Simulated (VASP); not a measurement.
# Mg2Zn (P6_3/mmc) in VASP: further runs

Mg2Zn is run at these levels: r2SCAN; tasks: single point.

Everything below comes from runs of VASP 6.6.1. Logs are shortened: lines on timing, memory, paths and dates and some standing lists are left out, and cuts for length are marked.

**1. The cell of the first run**

It takes space group P6_3/mmc (No. 194, hexagonal). Conventional cell: a = 3.025 Å, b = 3.025 Å, c = 14.230 Å, α = 90.00°, β = 90.00°, γ = 120.00°. Within 3.8 Å of Mg (site symmetry 3m) lie 3 Zn at 2.85 Å and 9 Mg at 3.03 to 3.14 Å. Within 3.8 Å of Zn (site symmetry -6m2) lie 6 Mg at 2.85 Å and 6 Zn at 3.03 Å.

**2. Single point, r2SCAN**

POSCAR reads:

```
Mg2Zn
1.0
    3.0251578209      0.0000000000      0.0000000000
   -1.5125789105      2.6198638643      0.0000000000
    0.0000000000      0.0000000000     14.2300075671
Mg Zn
4 2
Direct
    0.3333333333      0.6666666667      0.4081770000
    0.3333333333      0.6666666667      0.0918230000
    0.6666666667      0.3333333333      0.9081770000
    0.6666666667      0.3333333333      0.5918230000
    0.6666666667      0.3333333333      0.2500000000
    0.3333333333      0.6666666667      0.7500000000
```

INCAR.step1 reads:

```
PREC = Accurate
ENCUT = 520
ISMEAR = -1
SIGMA = 0.05
LREAL = False
LASPH = True
NELM = 80
NBANDS = 25
GGA = PE
ALGO = Normal
EDIFF = 1E-4
LWAVE = True
LCHARG = False
```

INCAR.step2 reads:

```
PREC = Accurate
ENCUT = 520
EDIFF = 1E-6
ISMEAR = -1
SIGMA = 0.05
LREAL = False
LASPH = True
NELM = 80
ALGO = Normal
ISIF = 2
LWAVE = False
LCHARG = True
METAGGA = R2SCAN
LMIXTAU = True
LELF = True
LVHAR = True
NBANDS = 25
ISTART = 1
```

KPOINTS reads:

```
regular mesh
0
Gamma
  9 9 2
```

Potentials or basis: VASP PAW PBE potentials, release 64 (Mg, Zn).

Launch:

```
$ cat potpaw_PBE.64/Mg/POTCAR potpaw_PBE.64/Zn/POTCAR > POTCAR
$ cp INCAR.step1 INCAR
$ mpirun -np 1 vasp_std > vasp.out
$ cp INCAR.step2 INCAR
$ mpirun -np 1 vasp_std > vasp.out
```

OUTCAR:

```text
PREC = Accurate
   ENCUT = 520
   EDIFF = 1E-6
   ISMEAR = -1
   LREAL = False
   LASPH = True
   NELM = 80
   ISIF = 2
   METAGGA = R2SCAN
   ISTART = 1

 ion  position               nearest neighbor table
   1  0.333  0.667  0.408-   5 2.85   5 2.85   5 2.85   4 3.14   4 3.14   4 3.14
   2  0.333  0.667  0.092-   5 2.85   5 2.85   5 2.85   3 3.14   3 3.14   3 3.14
   3  0.667  0.333  0.908-   6 2.85   6 2.85   6 2.85   2 3.14   2 3.14   2 3.14
   4  0.667  0.333  0.592-   6 2.85   6 2.85   6 2.85   1 3.14   1 3.14   1 3.14
   5  0.667  0.333  0.250-   1 2.85   2 2.85   1 2.85   2 2.85   1 2.85   2 2.85
   6  0.333  0.667  0.750-   3 2.85   4 2.85   3 2.85   4 2.85   3 2.85   4 2.85

  LATTYP: Found a hexagonal cell.
 ALAT       =     3.0251578209
 C/A-ratio  =     4.7038893207

  Lattice vectors:

 A1 = (   3.0251578209,   0.0000000000,   0.0000000000)
 A2 = (  -1.5125789105,   2.6198638643,   0.0000000000)
 A3 = (   0.0000000000,   0.0000000000,  14.2300075671)

Analysis of symmetry for initial positions (statically):
=====================================================================
 Subroutine PRICEL returns:
 Original cell was already a primitive cell.

 Routine SETGRP: Setting up the symmetry group for a
 hexagonal supercell.

 Subroutine GETGRP returns: Found 24 space group operations
 (whereof 12 operations were pure point group operations)
 out of a pool of 24 trial point group operations.

The static configuration has the point symmetry D_3d.
 The point group associated with its full space group is D_6h.

Analysis of symmetry for dynamics (positions and initial velocities):
=====================================================================
 Subroutine PRICEL returns:
 Original cell was already a primitive cell.

 Routine SETGRP: Setting up the symmetry group for a
 hexagonal supercell.

 Subroutine GETGRP returns: Found 24 space group operations
 (whereof 12 operations were pure point group operations)
 out of a pool of 24 trial point group operations.

The dynamic configuration has the point symmetry D_3d.
 The point group associated with its full space group is D_6h.

 Subroutine INISYM returns: Found 24 space group operations
 (whereof 12 operations are pure point group operations),
 and found     1 'primitive' translations

----------------------------------------------------------------------------------------

                                     Primitive cell

  volume of cell :     112.7799

  direct lattice vectors                    reciprocal lattice vectors
     3.025157821  0.000000000  0.000000000     0.330561266  0.190849611  0.000000000
    -1.512578911  2.619863864  0.000000000     0.000000000  0.381699222  0.000000000
     0.000000000  0.000000000 14.230007567     0.000000000  0.000000000  0.070274031

  length of vectors
     3.025157821  3.025158116 14.230007567     0.381699260  0.381699222  0.070274031

  position of ions in fractional coordinates (direct lattice)
     0.333333333  0.666666667  0.408177000
     0.333333333  0.666666667  0.091823000
     0.666666667  0.333333333  0.908177000
     0.666666667  0.333333333  0.591823000
     0.666666667  0.333333333  0.250000000
     0.333333333  0.666666667  0.750000000

  ion indices of the primitive-cell ions
   primitive index   ion index
                 1           1
                 2           2
                 3           3
                 4           4
                 5           5
                 6           6

----------------------------------------------------------------------------------------

 KPOINTS: regular mesh

Automatic generation of k-mesh.
 Grid dimensions read from file:
 generate k-points for:    9    9    2

 Generating k-lattice:

  Cartesian coordinates                     Fractional coordinates (reciprocal lattice)
     0.036729030  0.021205512  0.000000000     0.111111111  0.000000000  0.000000000
     0.000000000  0.042411025  0.000000000     0.000000000  0.111111111  0.000000000
     0.000000000  0.000000000  0.035137016     0.000000000  0.000000000  0.500000000

  Length of vectors
     0.042411029  0.042411025  0.035137016

  Shift w.r.t. Gamma in fractional coordinates (k-lattice)
     0.000000000  0.000000000  0.000000000

 Subroutine IBZKPT returns following result:
 ===========================================

 Found     24 irreducible k-points:

 Following reciprocal coordinates:
            Coordinates               Weight
  0.000000  0.000000  0.000000      1.000000
  0.111111  0.000000  0.000000      6.000000
  0.222222  0.000000  0.000000      6.000000
  0.333333  0.000000  0.000000      6.000000
  0.444444  0.000000  0.000000      6.000000
  0.111111  0.111111  0.000000      6.000000
[... 16 lines left out ...]
  0.333333  0.222222  0.500000     12.000000
  0.333333  0.333333  0.500000      2.000000
   k-points           NKPTS =     24   k-points in BZ     NKDIM =     24   number of bands    NBANDS=     25
   number of dos      NEDOS =    301   number of ions     NIONS =      6
   total plane-waves  NPLWV =  62208
   dimension x,y,z NGX =    24 NGY =   24 NGZ =  108
   dimension x,y,z NGXF=    48 NGYF=   48 NGZF=  216
   ions per type =               4   2
   NGX,Y,Z   is equivalent  to a cutoff of  13.19, 13.19, 12.62 a.u.
   NGXF,Y,Z  is equivalent  to a cutoff of  26.38, 26.38, 25.23 a.u.
 SYSTEM =  unknown system
   PREC   = accura    normal or accurate (medium, high low for compatibility)
   ISTART =      1    job   : 0-new  1-cont  2-samecut
   ICHARG =      0    charge: 1-file 2-atom 10-const
   ISPIN  =      1    spin polarized calculation?
   LNONCOLLINEAR =      F non collinear calculations
   LSORBIT =      F    spin-orbit coupling
   LASPH  =      T    aspherical Exc in radial PAW
   ENCUT  =  520.0 eV  38.22 Ry    6.18 a.u.   5.62  5.62 26.46*2*pi/ulx,y,z
   NELM   =     80;   NELMIN=  2; NELMDL=  0     # of ELM steps
   EDIFF  = 0.1E-05   stopping-criterion for ELM
   LREAL  =      F    real-space projection
   EDIFFG = 0.1E-04   stopping-criterion for IOM
   NSW    =      0    number of steps for IOM
   IBRION =     -1    ionic relax: 0-MD 1-quasi-New 2-CG
   NFREE  =      0    steps in history (QN), initial steepest desc. (CG)
   ISIF   =      2    stress and relaxation
   ISYM   =      2    0-nonsym 1-usesym 2-fastsym
   POTIM  = 0.5000    time-step for ionic-motion
   TEBEG  =    0.0;   TEEND  =   0.0 temperature during run
   PSTRESS=    0.0 pullay stress
   NELECT =      32.0000    total number of electrons
   NUPDOWN=      -1.0000    fix difference up-down
   EMIN   =  10.00;   EMAX   =-10.00  energy-range for DOS
   EFERMI =   0.00;   METHOD = LEGACY
   ISMEAR =    -1;   SIGMA  =   0.05  broadening in eV -4-tet -1-fermi 0-gaus
   EFERMI_NEDOS =   21; number of points for ismear=-14 and -15
   IALGO  =     38    algorithm
   IMIX   =      4    mixing-type and parameters
     AMIX     =   0.40;   BMIX     =  1.00
     AMIX_MAG =   1.60;   BMIX_MAG =  1.00
  volume/ion in A,a.u.               =      18.80       126.85
  Fermi-wavevector in a.u.,A,eV,Ry     =   1.075757  2.032886 15.745386  1.157253
  Thomas-Fermi vector in A             =   2.211622
   LORBIT       =      0    0 simple, 1 ext, 2 COOP (PROOUT), +10 PAW based schemes
   METAGGA = R2SCAN    functional components
   LHFCALC =     F    Hartree Fock is set to
   AEXX    =    0.0000 exact exchange contribution
   IVDW    =     0    specifies the selected vdW correction
   LEPSILON=     F    determine dielectric tensor
   LRPA    =     F    only Hartree local field effects (RPA)
 non-spin polarized calculation
  energy-cutoff  :      520.00
  volume of cell :      112.78
 maximum number of plane-waves:      3076
 NGX is ok and might be reduce to    24
   NGX = 11   NGY = 11   NGZ = 53

 number of electron      32.0000004 magnetization

 Free energy of the ion-electron system (eV)
  ---------------------------------------------------
  ext. energy  EPLUGINS =         0.00000000
  ---------------------------------------------------
  free energy    TOTEN  =       -34.24298583 eV

  energy without entropy =      -34.22408086  energy(sigma->0) =      -34.23353335

 E-fermi :   2.9835     XC(G=0): -10.2997

 val. band max:        2.9219526651   @ k =   0.3333   0.3333   0.0000
 cond. band min:       3.0069566027   @ k =   0.3333   0.2222   0.0000
 fundamental gap:      0.0850039375
 Fermi energy:         2.9835280705

 k-point     1 :       0.0000    0.0000    0.0000
  band No.  band energies     occupation
      1      -5.8155      2.00000
      2      -5.5051      2.00000
      3      -4.8115      2.00000
      4      -4.7266      2.00000
      5      -4.5298      2.00000
      6      -4.5298      2.00000
[... 17 lines left out ...]
     24      15.4451      0.00000
     25      15.4452      0.00000

 k-point     2 :       0.1111    0.0000    0.0000
  band No.  band energies     occupation
      1      -5.5249      2.00000
      2      -5.2184      2.00000
      3      -4.7669      2.00000
      4      -4.6952      2.00000
      5      -4.5471      2.00000
      6      -4.5458      2.00000
[... 17 lines left out ...]
     24      14.0174      0.00000
     25      14.4096      0.00000

 k-point     3 :       0.2222    0.0000    0.0000
  band No.  band energies     occupation
      1      -4.8249      2.00000
      2      -4.7578      2.00000
      3      -4.6856      2.00000
      4      -4.6052      2.00000
      5      -4.5933      2.00000
      6      -4.5666      2.00000
[... 552 lines left out ...]
 k-point    23 :       0.3333    0.2222    0.5000
  band No.  band energies     occupation
      1      -4.6918      2.00000
      2      -4.6918      2.00000
      3      -4.6530      2.00000
      4      -4.6530      2.00000
      5      -4.5204      2.00000
      6      -4.5204      2.00000
[... 17 lines left out ...]
     24       6.6821      0.00000
     25       7.7966      0.00000

 k-point    24 :       0.3333    0.3333    0.5000
  band No.  band energies     occupation
      1      -4.6207      2.00000
      2      -4.6207      2.00000
      3      -4.6128      2.00000
      4      -4.6128      2.00000
      5      -4.5213      2.00000
      6      -4.5213      2.00000
[... 17 lines left out ...]
     24       6.8879      0.00000
     25       6.9674      0.00000

------------------------ aborting loop because EDIFF is reached ----------------------------------------

  FORCE on cell =-STRESS in cart. coord.  units (eV):
  Direction    XX          YY          ZZ          XY          YZ          ZX
  --------------------------------------------------------------------------------------
  -------------------------------------------------------------------------------------
  Total        1.9795664      1.9795669     -0.6315334     -0.0000000      0.0000000     -0.0000000
  in kB       28.1221657     28.1221730     -8.9717050     -0.0000000      0.0000000     -0.0000000
  external PRESSURE =      15.7575446 kB  Pullay stress =       0.0000000 kB

 VOLUME and BASIS-vectors are now :
 -----------------------------------------------------------------------------
  energy-cutoff  :      520.00
  volume of cell :      112.78
      direct lattice vectors                 reciprocal lattice vectors
     3.025157821  0.000000000  0.000000000     0.330561266  0.190849611  0.000000000
    -1.512578911  2.619863864  0.000000000     0.000000000  0.381699222  0.000000000
     0.000000000  0.000000000 14.230007567     0.000000000  0.000000000  0.070274031

 POSITION                                       TOTAL-FORCE (eV/Angst)
 -----------------------------------------------------------------------------------
     -0.00000      1.74658      5.80836        -0.000000     -0.000000     -0.074356
     -0.00000      1.74658      1.30664        -0.000000     -0.000000      0.074356
      1.51258      0.87329     12.92337        -0.000000      0.000000     -0.074356
      1.51258      0.87329      8.42165        -0.000000      0.000000      0.074356
      1.51258      0.87329      3.55750         0.000000      0.000000     -0.000000
     -0.00000      1.74658     10.67251        -0.000000     -0.000000     -0.000000
 -----------------------------------------------------------------------------------
    total drift:                               -0.000000      0.000000      0.000000

  FREE ENERGIE OF THE ION-ELECTRON SYSTEM (eV)
  ---------------------------------------------------
  free  energy   TOTEN  =       -34.2429858284 eV

  energy  without entropy=      -34.2240808648  energy(sigma->0) =      -34.23353335
```

Run time: 2.5 min. Hardware: 1 thread of AMD EPYC 9R45 (Zen 5), shared host; peak memory 0.25 GiB.

Results:

```yaml
Free_energy: -34.2430 eV
Pressure: 1.6 GPa
Largest_force: 0.074 eV/Å
Band_gap_on_the_k_mesh: zero (bands 16 and 17 overlap by 2.12 eV)
```

Forces in eV/Å, atoms in the order of the input:
```
Mg   0.000  0.000 -0.074
Mg   0.000  0.000  0.074
Mg   0.000  0.000 -0.074
Mg   0.000  0.000  0.074
Zn   0.000  0.000  0.000
Zn   0.000  0.000  0.000
```

Stress tensor (GPa, compression positive):
```
 2.81  0.00  0.00
 0.00  2.81  0.00
 0.00  0.00 -0.90
```

Caveat: the PAW data sets were made with another functional, which shifts forces and pressure a little.

**3. Single point, r2SCAN**

This run uses another cell than the first one, of 19.20 Å³/atom.

Edit POSCAR of step 2 so:

```diff
@@ -2,5 +2,5 @@
 1.0
-    3.0251578209      0.0000000000      0.0000000000
-   -1.5125789105      2.6198638643      0.0000000000
-    0.0000000000      0.0000000000     14.2300075671
+    3.0464624512      0.0000000000      0.0000000000
+   -1.5232312256      2.6383142177      0.0000000000
+    0.0000000000      0.0000000000     14.3302221898
 Mg Zn
```

INCAR.step1 reads:

```
SYSTEM = Mg2Zn
  PREC = Accurate
  ENCUT = 520
  ISMEAR = -1
  SIGMA = 0.05
  LREAL = .False.
  LASPH = .True.
  NELM = 80
  NBANDS = 25
  GGA = PE
  ALGO = Normal
  EDIFF = 1E-4
  LWAVE = .True.
  LCHARG = .False.
```

INCAR.step2 reads:

```
SYSTEM = Mg2Zn
  PREC = Accurate
  ENCUT = 520
  EDIFF = 1E-6
  ISMEAR = -1
  SIGMA = 0.05
  LREAL = .False.
  LASPH = .True.
  NELM = 80
  ALGO = Normal
  ISIF = 2
  LWAVE = .False.
  LCHARG = .False.
  METAGGA = R2SCAN
  LMIXTAU = .True.
  NBANDS = 25
  ISTART = 1
```

KPOINTS reads:

```
regular mesh
0
Gamma
  9 9 2
  0 0 0
```

Potentials or basis: VASP PAW PBE potentials, release 64 (Mg, Zn).

Launch:

```
$ cat potpaw_PBE.64/Mg/POTCAR potpaw_PBE.64/Zn/POTCAR > POTCAR
$ cp INCAR.step1 INCAR
$ mpirun -np 1 vasp_std > vasp.out
$ cp INCAR.step2 INCAR
$ mpirun -np 1 vasp_std > vasp.out
```

OUTCAR:

```text
SYSTEM = Mg2Zn
   PREC = Accurate
   ENCUT = 520
   EDIFF = 1E-6
   ISMEAR = -1
   LREAL = .False.
   LASPH = .True.
   NELM = 80
   ISIF = 2
   METAGGA = R2SCAN
   ISTART = 1

 ion  position               nearest neighbor table
   1  0.333  0.667  0.408-   5 2.87   5 2.87   5 2.87   4 3.17   4 3.17   4 3.17
   2  0.333  0.667  0.092-   5 2.87   5 2.87   5 2.87   3 3.17   3 3.17   3 3.17
   3  0.667  0.333  0.908-   6 2.87   6 2.87   6 2.87   2 3.17   2 3.17   2 3.17
[... 881 lines left out ...]
  -------------------------------------------------------------------------------------
  Total        1.2106780      1.2106783     -1.3875361      0.0000000      0.0000000      0.0000000
  in kB       16.8408484     16.8408527    -19.3009908      0.0000000      0.0000000      0.0000000
  external PRESSURE =       4.7935701 kB  Pullay stress =       0.0000000 kB

 VOLUME and BASIS-vectors are now :
 -----------------------------------------------------------------------------
  energy-cutoff  :      520.00
  volume of cell :      115.18
      direct lattice vectors                 reciprocal lattice vectors
     3.046462451  0.000000000  0.000000000     0.328249573  0.189514955  0.000000000
    -1.523231226  2.638314218  0.000000000     0.000000000  0.379029910  0.000000000
     0.000000000  0.000000000 14.330222190     0.000000000  0.000000000  0.069782589

 POSITION                                       TOTAL-FORCE (eV/Angst)
 -----------------------------------------------------------------------------------
     -0.00000      1.75888      5.84927        -0.000000      0.000000     -0.092747
     -0.00000      1.75888      1.31584         0.000000      0.000000      0.092747
      1.52323      0.87944     13.01438        -0.000000      0.000000     -0.092747
      1.52323      0.87944      8.48096        -0.000000      0.000000      0.092747
      1.52323      0.87944      3.58256        -0.000000     -0.000000      0.000000
     -0.00000      1.75888     10.74767         0.000000      0.000000      0.000000
 -----------------------------------------------------------------------------------
    total drift:                               -0.000000      0.000000      0.000000

  FREE ENERGIE OF THE ION-ELECTRON SYSTEM (eV)
  ---------------------------------------------------
  free  energy   TOTEN  =       -34.2579378799 eV

  energy  without entropy=      -34.2390623718  energy(sigma->0) =      -34.24850013
```

OUTCAR.step1:

```text
SYSTEM = Mg2Zn
   PREC = Accurate
   ENCUT = 520
   ISMEAR = -1
   LREAL = .False.
   LASPH = .True.
[... 908 lines left out ...]
      1.52323      0.87944      8.48096         0.000000      0.000000      0.025697
      1.52323      0.87944      3.58256        -0.000000      0.000000      0.000000
     -0.00000      1.75888     10.74767         0.000000     -0.000000      0.000000
 -----------------------------------------------------------------------------------
    total drift:                                0.000000     -0.000000      0.000000

  FREE ENERGIE OF THE ION-ELECTRON SYSTEM (eV)
  ---------------------------------------------------
  free  energy   TOTEN  =        -8.2016994166 eV

  energy  without entropy=       -8.1819868362  energy(sigma->0) =       -8.19184313
```

OSZICAR.step1:

```text
N       E                     dE             d eps       ncg     rms          rms(c)
DAV:   1     0.137010392577E+03    0.13701E+03   -0.13458E+04  1200   0.129E+03
DAV:   2    -0.184921109597E+01   -0.13886E+03   -0.13277E+03  1241   0.264E+02
DAV:   3    -0.839944158097E+01   -0.65502E+01   -0.64397E+01  1517   0.608E+01
DAV:   4    -0.848756198876E+01   -0.88120E-01   -0.87727E-01  1315   0.664E+00
DAV:   5    -0.848869250726E+01   -0.11305E-02   -0.11305E-02  1532   0.710E-01    0.327E+00
DAV:   6    -0.824010390449E+01    0.24859E+00   -0.15617E+00  1525   0.219E+01    0.262E+00
DAV:   7    -0.821675285050E+01    0.23351E-01   -0.95638E-02  1564   0.413E+00    0.148E+00
DAV:   8    -0.820259427833E+01    0.14159E-01   -0.10464E-02  1476   0.113E+00    0.158E-01
DAV:   9    -0.820171908215E+01    0.87520E-03   -0.27919E-03  1620   0.794E-01    0.440E-02
DAV:  10    -0.820169941658E+01    0.19666E-04   -0.12669E-04   879   0.140E-01
   1 F= -.82016994E+01 E0= -.81918431E+01  d E =-.197126E-01
```

Run time: 2.6 min. Hardware: 1 thread of AMD EPYC 9R45 (Zen 5), shared host; peak memory 0.25 GiB.

Results:

```yaml
Free_energy: -34.2579 eV
Pressure: 0.5 GPa
Largest_force: 0.093 eV/Å
Band_gap_on_the_k_mesh: zero (bands 16 and 17 overlap by 2.14 eV)
```

Forces in eV/Å, atoms in the order of the input:
```
Mg   0.000  0.000 -0.093
Mg   0.000  0.000  0.093
Mg   0.000  0.000 -0.093
Mg   0.000  0.000  0.093
Zn   0.000  0.000  0.000
Zn   0.000  0.000  0.000
```

Caveat: the PAW data sets were made with another functional, which shifts forces and pressure a little.

(Continued in part 2 of 2.)

The gap in the log of VASP goes by the Fermi energy; the results here count the filled bands.